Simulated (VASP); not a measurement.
# SrAl2H2 (P-3m1) in VASP: notebook

SrAl2H2 is run at these levels: PBEsol; tasks: single point.

Everything below comes from runs of VASP 6.6.1. Logs are shortened: lines on timing, memory, paths and dates and some standing lists are left out, and cuts for length are marked.

## 1. The cell of the first run

Symmetry: P-3m1, No. 164, trigonal system. Conventional cell: a = 4.875 Å, b = 4.875 Å, c = 4.069 Å, α = 90.00°, β = 90.00°, γ = 120.00°. Within 3.7 Å of Sr (site symmetry -3m) lie 6 H at 2.84 Å and 12 Al at 3.38 to 3.57 Å. Within 2.0 Å of Al (site symmetry 3m) lie 1 H at 1.47 Å. H (site symmetry 3m) has 1 Al at 1.47 Å within 2.0 Å.

## 2. Single point, PBEsol

Input file INCAR:

```
PREC = Accurate
ENCUT = 520
EDIFF = 1E-7
ISMEAR = 0
SIGMA = 0.15
LREAL = F
LASPH = T
NELM = 100
ALGO = Normal
ISIF = 2
LWAVE = F
LCHARG = T
GGA = PS
LELF = T
LVHAR = T
NBANDS = 17
```

Input file KPOINTS:

```
regular mesh
0
Gamma
  12 12 12
```

Input file POSCAR:

```
SrAl2H2
1.0
    4.8747294312      0.0000000000      0.0000000000
   -2.4373647156      4.2216395240      0.0000000000
    0.0000000000      0.0000000000      4.0687791782
Sr Al H
1 2 2
Direct
    0.0000000000      0.0000000000      0.0000000000
    0.3333333333      0.6666666667      0.4589000000
    0.6666666667      0.3333333333      0.5411000000
    0.3333333333      0.6666666667      0.0976000000
    0.6666666667      0.3333333333      0.9024000000
```

Potentials or basis: VASP PAW PBE potentials, release 64 (Sr_sv, Al, H).

On the command line:

```console
cat potpaw_PBE.64/Sr_sv/POTCAR potpaw_PBE.64/Al/POTCAR potpaw_PBE.64/H/POTCAR > POTCAR
mpirun -np 1 vasp_std > vasp.out
```

OUTCAR:

```text
PREC = Accurate
   ENCUT = 520
   EDIFF = 1E-7
   ISMEAR = 0
   LREAL = F
   LASPH = T
   NELM = 100
   ISIF = 2
   GGA = PS

 ion  position               nearest neighbor table
   1  0.000  0.000  0.000-   4 2.84   5 2.84   5 2.84   4 2.84   5 2.84   4 2.84   2 3.38   3 3.38
                             2 3.38   3 3.38   3 3.38   2 3.38   3 3.57   2 3.57   3 3.57   2 3.57
   2  0.333  0.667  0.459-   4 1.47   3 2.83   3 2.83   3 2.83   1 3.38   1 3.38   1 3.38   1 3.57
                             1 3.57   1 3.57
   3  0.667  0.333  0.541-   5 1.47   2 2.83   2 2.83   2 2.83   1 3.38   1 3.38   1 3.38   1 3.57
                             1 3.57   1 3.57
   4  0.333  0.667  0.098-   2 1.47   1 2.84   1 2.84   1 2.84
   5  0.667  0.333  0.902-   3 1.47   1 2.84   1 2.84   1 2.84

  LATTYP: Found a hexagonal cell.
 ALAT       =     4.8747294312
 C/A-ratio  =     0.8346676950

  Lattice vectors:

 A1 = (   4.8747294312,   0.0000000000,   0.0000000000)
 A2 = (  -2.4373647156,   4.2216395240,   0.0000000000)
 A3 = (   0.0000000000,   0.0000000000,   4.0687791782)

Analysis of symmetry for initial positions (statically):
=====================================================================
 Subroutine PRICEL returns:
 Original cell was already a primitive cell.

 Routine SETGRP: Setting up the symmetry group for a
 hexagonal supercell.

 Subroutine GETGRP returns: Found 12 space group operations
 (whereof 12 operations were pure point group operations)
 out of a pool of 24 trial point group operations.

The static configuration has the point symmetry D_3d.

Analysis of symmetry for dynamics (positions and initial velocities):
=====================================================================
 Subroutine PRICEL returns:
 Original cell was already a primitive cell.

 Routine SETGRP: Setting up the symmetry group for a
 hexagonal supercell.

 Subroutine GETGRP returns: Found 12 space group operations
 (whereof 12 operations were pure point group operations)
 out of a pool of 24 trial point group operations.

The dynamic configuration has the point symmetry D_3d.

 Subroutine INISYM returns: Found 12 space group operations
 (whereof 12 operations are pure point group operations),
 and found     1 'primitive' translations

----------------------------------------------------------------------------------------

                                     Primitive cell

  volume of cell :      83.7328

  direct lattice vectors                    reciprocal lattice vectors
     4.874729431  0.000000000  0.000000000     0.205139591  0.118437398  0.000000000
    -2.437364716  4.221639524  0.000000000     0.000000000  0.236874796  0.000000000
     0.000000000  0.000000000  4.068779178     0.000000000  0.000000000  0.245773967

  length of vectors
     4.874729431  4.874729431  4.068779178     0.236874796  0.236874796  0.245773967

  position of ions in fractional coordinates (direct lattice)
     0.000000000  0.000000000  0.000000000
     0.333333333  0.666666667  0.458900000
     0.666666667  0.333333333  0.541100000
     0.333333333  0.666666667  0.097600000
     0.666666667  0.333333333  0.902400000

  ion indices of the primitive-cell ions
   primitive index   ion index
                 1           1
                 2           2
                 3           3
                 4           4
                 5           5

----------------------------------------------------------------------------------------

 KPOINTS: regular mesh

Automatic generation of k-mesh.
 Grid dimensions read from file:
 generate k-points for:   12   12   12

 Generating k-lattice:

  Cartesian coordinates                     Fractional coordinates (reciprocal lattice)
     0.017094966  0.009869783  0.000000000     0.083333333 -0.000000000  0.000000000
     0.000000000  0.019739566  0.000000000     0.000000000  0.083333333  0.000000000
     0.000000000  0.000000000  0.020481164     0.000000000  0.000000000  0.083333333

  Length of vectors
     0.019739566  0.019739566  0.020481164

  Shift w.r.t. Gamma in fractional coordinates (k-lattice)
     0.000000000  0.000000000  0.000000000

 Subroutine IBZKPT returns following result:
 ===========================================

 Found    193 irreducible k-points:

 Following reciprocal coordinates:
            Coordinates               Weight
  0.000000  0.000000  0.000000      1.000000
  0.083333  0.000000  0.000000      6.000000
  0.166667  0.000000  0.000000      6.000000
  0.250000  0.000000  0.000000      6.000000
  0.333333 -0.000000  0.000000      6.000000
  0.416667  0.000000  0.000000      6.000000
[... 16 lines left out ...]
  0.166667  0.000000  0.083333      6.000000
  0.000000  0.166667  0.083333      6.000000
 [... further k-points ...]
   k-points           NKPTS =    193   k-points in BZ     NKDIM =    193   number of bands    NBANDS=     17
   number of dos      NEDOS =    301   number of ions     NIONS =      5
   total plane-waves  NPLWV =  38880
   dimension x,y,z NGX =    36 NGY =   36 NGZ =   30
   dimension x,y,z NGXF=    72 NGYF=   72 NGZF=   60
   ions per type =               1   2   2
   NGX,Y,Z   is equivalent  to a cutoff of  12.28, 12.28, 12.26 a.u.
   NGXF,Y,Z  is equivalent  to a cutoff of  24.55, 24.55, 24.52 a.u.
 SYSTEM =  unknown system
   PREC   = accura    normal or accurate (medium, high low for compatibility)
   ISTART =      0    job   : 0-new  1-cont  2-samecut
   ICHARG =      2    charge: 1-file 2-atom 10-const
   ISPIN  =      1    spin polarized calculation?
   LNONCOLLINEAR =      F non collinear calculations
   LSORBIT =      F    spin-orbit coupling
   LASPH  =      T    aspherical Exc in radial PAW
   ENCUT  =  520.0 eV  38.22 Ry    6.18 a.u.   9.06  9.06  7.57*2*pi/ulx,y,z
   NELM   =    100;   NELMIN=  2; NELMDL= -5     # of ELM steps
   EDIFF  = 0.1E-06   stopping-criterion for ELM
   LREAL  =      F    real-space projection
   EDIFFG = 0.1E-05   stopping-criterion for IOM
   NSW    =      0    number of steps for IOM
   IBRION =     -1    ionic relax: 0-MD 1-quasi-New 2-CG
   NFREE  =      0    steps in history (QN), initial steepest desc. (CG)
   ISIF   =      2    stress and relaxation
   ISYM   =      2    0-nonsym 1-usesym 2-fastsym
   POTIM  = 0.5000    time-step for ionic-motion
   TEBEG  =    0.0;   TEEND  =   0.0 temperature during run
   PSTRESS=    0.0 pullay stress
   NELECT =      18.0000    total number of electrons
   NUPDOWN=      -1.0000    fix difference up-down
   EMIN   =  10.00;   EMAX   =-10.00  energy-range for DOS
   EFERMI =   0.00;   METHOD = LEGACY
   ISMEAR =     0;   SIGMA  =   0.15  broadening in eV -4-tet -1-fermi 0-gaus
   EFERMI_NEDOS =   21; number of points for ismear=-14 and -15
   IALGO  =     38    algorithm
   IMIX   =      4    mixing-type and parameters
     AMIX     =   0.40;   BMIX     =  1.00
     AMIX_MAG =   1.60;   BMIX_MAG =  1.00
  volume/ion in A,a.u.               =      16.75       113.01
  Fermi-wavevector in a.u.,A,eV,Ry     =   0.980694  1.853244 13.085562  0.961762
  Thomas-Fermi vector in A             =   2.111644
   LORBIT       =      0    0 simple, 1 ext, 2 COOP (PROOUT), +10 PAW based schemes
   GGA     = PS    functional components
   LHFCALC =     F    Hartree Fock is set to
   AEXX    =    0.0000 exact exchange contribution
   IVDW    =     0    specifies the selected vdW correction
   LEPSILON=     F    determine dielectric tensor
   LRPA    =     F    only Hartree local field effects (RPA)
 non-spin polarized calculation
 Gauss-broadening in eV      SIGMA  =   0.15
  energy-cutoff  :      520.00
  volume of cell :       83.73
 maximum number of plane-waves:      2283
   NGX = 19   NGY = 19   NGZ = 15

 number of electron      17.9999998 magnetization

 Free energy of the ion-electron system (eV)
  ---------------------------------------------------
  ext. energy  EPLUGINS =         0.00000000
  ---------------------------------------------------
  free energy    TOTEN  =       -17.09608214 eV

  energy without entropy =      -17.09532643  energy(sigma->0) =      -17.09570428

 E-fermi :   4.1357     XC(G=0):  -9.1910

 val. band max:        4.0285373938   @ k =   0.0000   0.0000   0.4167
 cond. band min:       4.2569896614   @ k =   0.3333  -0.0000   0.1667
 fundamental gap:      0.2284522677
 Fermi energy:         4.1356645158

 k-point     1 :       0.0000    0.0000    0.0000
  band No.  band energies     occupation
      1     -31.6894      2.00000
      2     -13.7388      2.00000
      3     -13.7388      2.00000
      4     -13.6360      2.00000
      5      -4.8689      2.00000
      6      -0.9127      2.00000
[... 9 lines left out ...]
     16       9.4211      0.00000
     17       9.5662      0.00000

 k-point     2 :       0.0833    0.0000    0.0000
  band No.  band energies     occupation
      1     -31.6893      2.00000
      2     -13.7442      2.00000
      3     -13.7397      2.00000
      4     -13.6355      2.00000
      5      -4.8101      2.00000
      6      -1.0349      2.00000
[... 9 lines left out ...]
     16       9.3302      0.00000
     17       9.5493      0.00000

 k-point     3 :       0.1667    0.0000    0.0000
  band No.  band energies     occupation
      1     -31.6889      2.00000
      2     -13.7589      2.00000
      3     -13.7424      2.00000
      4     -13.6342      2.00000
      5      -4.6383      2.00000
      6      -1.3457      2.00000
[... 9 lines left out ...]
     16       9.0310      0.00000
     17       9.7525      0.00000

 k-point     4 :       0.2500    0.0000    0.0000
  band No.  band energies     occupation
      1     -31.6884      2.00000
      2     -13.7789      2.00000
      3     -13.7461      2.00000
      4     -13.6325      2.00000
      5      -4.3680      2.00000
      6      -1.7477      2.00000
[... 9 lines left out ...]
     16       8.8676      0.00000
     17       9.8444      0.00000

 k-point     5 :       0.3333   -0.0000    0.0000
  band No.  band energies     occupation
      1     -31.6879      2.00000
      2     -13.7985      2.00000
      3     -13.7498      2.00000
      4     -13.6307      2.00000
      5      -4.0234      2.00000
      6      -2.1762      2.00000
[... 9 lines left out ...]
     16       8.5900      0.00000
     17      10.1989      0.00000

 k-point     6 :       0.4167    0.0000    0.0000
  band No.  band energies     occupation
      1     -31.6876      2.00000
      2     -13.8127      2.00000
      3     -13.7525      2.00000
      4     -13.6294      2.00000
      5      -3.6467      2.00000
      6      -2.5908      2.00000
[... 9 lines left out ...]
     16       9.0680      0.00000
     17      10.7782      0.00000
[... 281 lines left out ...]
 k-point    21 :       0.0833    0.0000    0.0833
  band No.  band energies     occupation
      1     -31.6886      2.00000
      2     -13.7426      2.00000
      3     -13.7382      2.00000
      4     -13.6496      2.00000
      5      -4.7478      2.00000
      6      -1.0447      2.00000
[... 9 lines left out ...]
     16       8.9899      0.00000
     17       9.2928      0.00000

 k-point    22 :       0.0000    0.0833    0.0833
  band No.  band energies     occupation
      1     -31.6886      2.00000
      2     -13.7426      2.00000
      3     -13.7382      2.00000
      4     -13.6496      2.00000
      5      -4.7480      2.00000
      6      -1.0423      2.00000
[... 9 lines left out ...]
     16       9.1213      0.00000
     17       9.2007      0.00000

 k-point    23 :       0.1667    0.0000    0.0833
  band No.  band energies     occupation
      1     -31.6883      2.00000
      2     -13.7572      2.00000
      3     -13.7409      2.00000
      4     -13.6481      2.00000
      5      -4.5772      2.00000
      6      -1.3443      2.00000
[... 9 lines left out ...]
     16       8.9481      0.00000
     17       9.6173      0.00000

 k-point    24 :       0.0000    0.1667    0.0833
  band No.  band energies     occupation
      1     -31.6883      2.00000
      2     -13.7572      2.00000
      3     -13.7409      2.00000
      4     -13.6481      2.00000
      5      -4.5791      2.00000
      6      -1.3303      2.00000
[... 9 lines left out ...]
     16       9.0237      0.00000
     17       9.4616      0.00000

 [... further k-points ...]

------------------------ aborting loop because EDIFF is reached ----------------------------------------

  FORCE on cell =-STRESS in cart. coord.  units (eV):
  Direction    XX          YY          ZZ          XY          YZ          ZX
  --------------------------------------------------------------------------------------
  -------------------------------------------------------------------------------------
  Total       -3.8871106     -3.8871106     10.3581480      0.0000000      0.0000000      0.0000000
  in kB      -74.3775209    -74.3775209    198.1969250      0.0000000      0.0000000      0.0000000
  external PRESSURE =      16.4806277 kB  Pullay stress =       0.0000000 kB

 VOLUME and BASIS-vectors are now :
 -----------------------------------------------------------------------------
  energy-cutoff  :      520.00
  volume of cell :       83.73
      direct lattice vectors                 reciprocal lattice vectors
     4.874729431  0.000000000  0.000000000     0.205139591  0.118437398  0.000000000
    -2.437364716  4.221639524  0.000000000     0.000000000  0.236874796  0.000000000
     0.000000000  0.000000000  4.068779178     0.000000000  0.000000000  0.245773967

 POSITION                                       TOTAL-FORCE (eV/Angst)
 -----------------------------------------------------------------------------------
      0.00000      0.00000      0.00000        -0.000000      0.000000      0.000000
     -0.00000      2.81443      1.86716        -0.000000      0.000000      2.909304
      2.43736      1.40721      2.20162        -0.000000     -0.000000     -2.909304
     -0.00000      2.81443      0.39711        -0.000000     -0.000000     -3.147618
      2.43736      1.40721      3.67167         0.000000      0.000000      3.147618
 -----------------------------------------------------------------------------------
    total drift:                               -0.000000      0.000000     -0.000000

  FREE ENERGIE OF THE ION-ELECTRON SYSTEM (eV)
  ---------------------------------------------------
  free  energy   TOTEN  =       -17.0960821361 eV

  energy  without entropy=      -17.0953264322  energy(sigma->0) =      -17.09570428
```

It took 7.3 min on 1 thread of AMD EPYC 7R13, shared host; peak memory 0.38 GiB.

Results:

* Free energy: -17.0961 eV
* Pressure: 1.6 GPa
* Largest force: 3.148 eV/Å
* Band gap on the k mesh: zero (bands 9 and 10 overlap by 0.04 eV)

Forces in eV/Å, atoms in the order of the input:
```
Sr   0.000  0.000  0.000
Al   0.000  0.000  2.909
Al   0.000  0.000 -2.909
H    0.000  0.000 -3.148
H    0.000  0.000  3.148
```

Caveat: the PAW data sets were made with another functional, which shifts forces and pressure a little.

## 3. Single point, PBEsol

Input file INCAR:

```
ALGO = Normal
EDIFF = 1E-6
ENCUT = 520
GGA = PS
ISIF = 2
ISMEAR = 0
LASPH = True
LCHARG = True
LELF = True
LREAL = False
LVHAR = True
LWAVE = False
NBANDS = 17
NELM = 60
PREC = Accurate
SIGMA = 0.15
```

Input file KPOINTS:

```
k-points
0
Gamma
  12 12 12
```

POSCAR, as its differences from that of step 2:

```diff
@@ -2,5 +2,5 @@
 1.0
-    4.8747294312      0.0000000000      0.0000000000
-   -2.4373647156      4.2216395240      0.0000000000
-    0.0000000000      0.0000000000      4.0687791782
+    4.1463509697      0.0000000000      0.0000000000
+   -2.0731754848      3.5908452727      0.0000000000
+    0.0000000000      0.0000000000      5.6238409607
 Sr Al H
```

Potentials or basis: VASP PAW PBE potentials, release 64 (Sr_sv, Al, H).

On the command line:

```console
cat potpaw_PBE.64/Sr_sv/POTCAR potpaw_PBE.64/Al/POTCAR potpaw_PBE.64/H/POTCAR > POTCAR
mpirun -np 1 vasp_std > vasp.out
```

Wall time 6.9 min (1 thread of AMD EPYC 7R13, shared host); peak memory 0.38 GiB.

It converged, with:

```yaml
Free_energy: -17.0740 eV
Pressure: 2.8 GPa
Largest_force: 0.970 eV/Å
Band_gap_on_the_k_mesh: zero (bands 9 and 10 overlap by 1.53 eV)
```

Forces in eV/Å, atoms in the order of the input:
```
Sr   0.000  0.000  0.000
Al   0.000  0.000 -0.970
Al   0.000  0.000  0.970
H    0.000  0.000  0.875
H    0.000  0.000 -0.875
```

Stress tensor (GPa, compression positive):
```
  9.78   0.00   0.00
  0.00   9.78   0.00
  0.00   0.00 -11.10
```

Levels at points of the mesh, in eV from the Fermi level:
```
           k point  band 5  band 6  band 7  band 8  band 9  band 10  band 11  band 12  band 13  band 14
(0.00, 0.00, 0.00)   -8.69   -4.71   -3.92    0.48    0.48     0.54     3.47     3.47     3.59     3.59
(0.50, 0.00, 0.00)   -6.37   -5.80   -3.48   -2.67   -0.64    -0.57     1.45     1.81     2.87     5.75
(0.00, 0.00, 0.50)   -7.98   -6.72   -1.87    0.17    0.96     0.96     2.09     2.09     2.72     2.72
(0.50, 0.00, 0.50)   -6.43   -5.12   -4.02   -3.80   -0.84     1.56     1.82     2.90     3.29     4.66
```

Caveat: the PAW data sets were made with another functional, which shifts forces and pressure a little.
